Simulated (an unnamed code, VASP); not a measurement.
# Cross-check of Li2O between VASP and the unnamed code, part 2 of 2

One calculation is typed for both programs; each brings its own data sets and cutoff. How far apart do they land?

VASP 6.6.1 and the unnamed code.

So far. Step 3 (VASP: single point, PBEsol): The run ends at a pressure of -2.25 GPa. Step 7 (unnamed code: single point, LDA): The run ends at a pressure of 2.06 GPa.

### Step 8. Comparison

What differs besides the data sets and the points named for the pairs above, as far as they apply: the two LDA forms differ slightly; the cutoff is 420 eV in the unnamed code and 700 eV in VASP; the unnamed code makes its cores anew for this functional, VASP keeps those of its LDA data sets. Total energies have different zeros and are not compared.

Compared:

```tsv
quantity	unnamed code	VASP	difference
pressure (GPa)	2.06	1.54	+0.51
gap on the k mesh (eV)	4.994	4.983	+0.010
```

The unnamed code's pressure holds a Pulay correction of 0.78 GPa; VASP's holds none.

### Step 9. Further runs

An all-electron run, which needs no data sets, serves as referee.

```tsv
run	difference in gap on the k mesh (eV)
as above	0.010
The unnamed code's all-electron LAPW method	0.010
```

The further unnamed-code run took 2.2 s on 2 threads of Arm Neoverse V1, shared host.

### Step 10. VASP: single point, LDA

A single point gives forces, pressure and levels at one fixed geometry, so differences don't come from the geometry; what else differs is listed under the comparison. The cell compared in this pair holds 22.89 Å³, against 22.21 Å³ for the pair before.

The input asks for a relaxation, which ended at its first step since no free force or stress exceeded the threshold; so it serves as a single point.

Contents of INCAR:

```
SYSTEM = Li2O
PREC = Accurate
ENCUT = 700
EDIFF = 1E-06
NELM = 100
ISMEAR = 0
SIGMA = 0.03
LREAL = .FALSE.
ALGO = Normal
GGA = CA
NBANDS = 12
LORBIT = 11
LWAVE = .FALSE.
LCHARG = .FALSE.
KPAR = 4
IBRION = 2
NSW = 30
ISIF = 4
EDIFFG = -0.01
```

Contents of POSCAR:

```
Li2O
1.0
    0.0000000000      2.2535713032      2.2535713032
    2.2535713032      0.0000000000      2.2535713032
    2.2535713032      2.2535713032      0.0000000000
O Li
1 2
Direct
    0.0000000000      0.0000000000      0.0000000000
    0.7500000000      0.7500000000      0.7500000000
    0.2500000000      0.2500000000      0.2500000000
```

Contents of KPOINTS:

```
Automatic mesh
0
Gamma
8 8 8
0 0 0
```

Potentials, in the order of the species: O and Li_sv (LDA family, release 64).

The run is started by

```console
mpirun -np 4 vasp_std
```

Numbers of over 12 decimals in the logs are rounded to 6 here.

The log of the run:

```text
[... set-up lines as in an earlier step ...]
 entering main loop
       N       E                     dE             d eps       ncg     rms          rms(c)
DAV:   1     0.502587572703E+02    0.50259E+02   -0.70131E+03   696   0.130E+03
DAV:   2    -0.114907040679E+02   -0.61749E+02   -0.56757E+02   812   0.262E+02
DAV:   3    -0.174391470573E+02   -0.59484E+01   -0.58949E+01  1284   0.601E+01
DAV:   4    -0.175051596034E+02   -0.66013E-01   -0.66002E-01   816   0.805E+00
[...]
DAV:  10    -0.157580678280E+02   -0.10260E-03   -0.28438E-04   828   0.156E-01    0.384E-02
DAV:  11    -0.157580491173E+02    0.18711E-04   -0.28803E-05   780   0.635E-02    0.841E-03
DAV:  12    -0.157580488415E+02    0.27582E-06   -0.32567E-06   836   0.201E-02
   1 F= -.15758049E+02 E0= -.15758049E+02  d E =-.157580E+02
[...]
reached required accuracy - stopping structural energy minimisation
```

Hardware: 4 MPI ranks of AMD EPYC 7R43 (Zen 3), shared host.

OUTCAR, selected parts (step 10):

```text
  Total       -0.1892162     -0.1892162     -0.1892162      0.0000000      0.0000000     -0.0000000
  in kB      -13.2441782    -13.2441782    -13.2441782      0.0000000      0.0000000     -0.0000000
  external PRESSURE =     -13.2441782 kB  Pullay stress =       0.0000000 kB

 POSITION                                       TOTAL-FORCE (eV/Angst)
 -----------------------------------------------------------------------------------
      0.00000      0.00000      0.00000         0.000000      0.000000      0.000000
      3.38036      3.38036      3.38036         0.000000      0.000000      0.000000
      1.12679      1.12679      1.12679        -0.000000     -0.000000     -0.000000
 -----------------------------------------------------------------------------------
    total drift:                                0.000000      0.000000      0.000000

  FREE ENERGIE OF THE ION-ELECTRON SYSTEM (eV)
  ---------------------------------------------------
  free  energy   TOTEN  =       -15.7580488415 eV

  energy  without entropy=      -15.7580488415  energy(sigma->0) =      -15.75804884

[... 2 parts as in an earlier step ...]

[... 2 further parts left out ...]
[key lines of the parts left out:]
E-fermi :   1.8745
```

### Step 11. The unnamed code: single point, LDA

The same cell, functional (in two slightly different forms), mesh and smearing now go to the unnamed code, which takes its cutoff from its data sets.

The cell is a member of a volume series, scaled by 1.015 from a relaxed one, so a pressure remains.

Contents of input.yaml:

```yaml
crystal:
  lattice:
    - [0.0, 2.2535713, 2.2535713]
    - [2.2535713, 0.0, 2.2535713]
    - [2.2535713, 2.2535713, 0.0]
  atoms:
    - { symbol: O, position: [0.0, 0.0, 0.0] }
    - { symbol: Li, position: [0.75, 0.75, 0.75] }
    - { symbol: Li, position: [0.25, 0.25, 0.25] }
hamiltonian:
  xc: lda
  pseudopotentials: { kind: paw }
kpoints:
  mp_grid: { grid: [8, 8, 8] }
scf:
  occupations: { method: gaussian, width: 0.03 }
  n_extra_bands: 4
output:
  forces: true
  stress: true
  eigenvalues: true
```

The run is started by

```console
dft run input.yaml --threads 2 --pin off --max-ram 4608MiB --backend cpu --events-out ev --progress --plain --runs-dir out
```

The log of the run:

```text
[...]
Crystal: 3 atoms, lattice volume = 22.890 Å³
Basis set: ecut = 420 eV, 459 PW (Γ)
Bands: 10, of which v1, the nominal top of the filled ones, is band 6 counted from 1 (5 counted from 0)
Symmetry: 48 space group operations
[...]
k-points: 29 of 512
[...]
SCF iter   1: F=—  HF=-961.945239 eV  |F-HF|=—  |Δ(HF+E_count)|=         —  Δρ=1.67e-2  dr2=5.45e-2  ethr=1.77e-3  ⟨swp⟩=4.3  Hψ=1637  notcnv=0
[...]
SCF iter   6: F=-961.920481 eV  HF=-961.920481 eV  |F-HF|=8.19e-11  |Δ(HF+E_count)|=  1.14e-13  Δρ=9.61e-7  dr2=1.24e-10  ethr=8.69e-11  ⟨swp⟩=1.9  Hψ=844  notcnv=0
SCF 1 converged in 6 iterations: F = -961.920481 eV  dr2 = 1.24e-10
[...]
SCF converged after 6 iterations
Free energy (F): -961.920481 eV
[...]
Internal energy: -961.920481 eV  (E = F + TS)
E sigma→0 (E₀):  -961.920481 eV
Fermi energy:    5.549746 eV
[...]
--- Stress (GPa, compression-positive) ---
       -0.824452       0.000000      -0.000000
        0.000000      -0.824452       0.000000
        0.000000      -0.000000      -0.824452
  P = ⅓ Tr σ = -0.8245 GPa (-8.245 kbar)
--- Band table (eV; the first three rows and the last of 29) ---
[...]
```

Run time: 0.45 s. Hardware: 2 threads of Arm Neoverse V1, shared host; peak memory 0.25 GiB.

The run ends at a pressure of -0.82 GPa.

### Step 12. Comparison

The two programs side by side:

```tsv
quantity	unnamed code	VASP	difference
pressure (GPa)	-0.82	-1.32	+0.50
gap on the k mesh (eV)	4.943	4.931	+0.012
```

The unnamed code's pressure holds a Pulay correction of 0.75 GPa; VASP's holds none.

### Step 13. Further runs

An all-electron run, which needs no data sets, serves as referee.

```tsv
run	difference in gap on the k mesh (eV)
as above	0.012
The unnamed code's all-electron LAPW method	0.010
```

The further unnamed-code run took 2.2 s on 2 threads of Arm Neoverse V1, shared host.

### Step 14. Summary of results

| Property | Result |
| --- | --- |
| difference in gap on the k mesh (single point, PBEsol) | 0.013 eV |
| difference in gap on the k mesh (single point, LDA, volume scaled by 0.985) | 0.010 eV |
| difference in pressure (single point, LDA) | 0.51 GPa |
| difference in gap on the k mesh (single point, LDA, volume scaled by 1.015) | 0.012 eV |

What this shows: The difference in pressure is 0.51 GPa (single point, LDA), within the 1 GPa picked in this series as the mark of a large difference. For single point, PBEsol: no further run halves the difference in gap on the k mesh; only the unnamed code's side was varied. The all-electron run, which needs no data set, lies 0.011 eV from VASP and 0.0021 eV from the unnamed code's PAW result, so it sides with the unnamed code. For single point, LDA: no further run halves the difference in gap on the k mesh; only the unnamed code's side was varied. The all-electron run, which needs no data set, lies 0.010 eV from VASP and 2.0e-4 eV from the unnamed code's PAW result, so it sides with the unnamed code. The all-electron run, which needs no data set, lies 0.010 eV from VASP and 0.0014 eV from the unnamed code's PAW result, so it sides with the unnamed code. 2 further runs on this material are not shown. How closely two codes agree says nothing of how well the functional describes the real material.

[Lines on the potential files, build, host, timing and source positions are cut from VASP's logs without a mark.]

[Logs are printed without paths, hosts, clocks, repeated set-up lines and the standing remarks that a program may print on its own settings, such as how far it seeks lower states.]

[Hosts, paths, dates, database ids (printed as entryN), source tags and the programs' standing remarks are cut or masked in the printed files.]
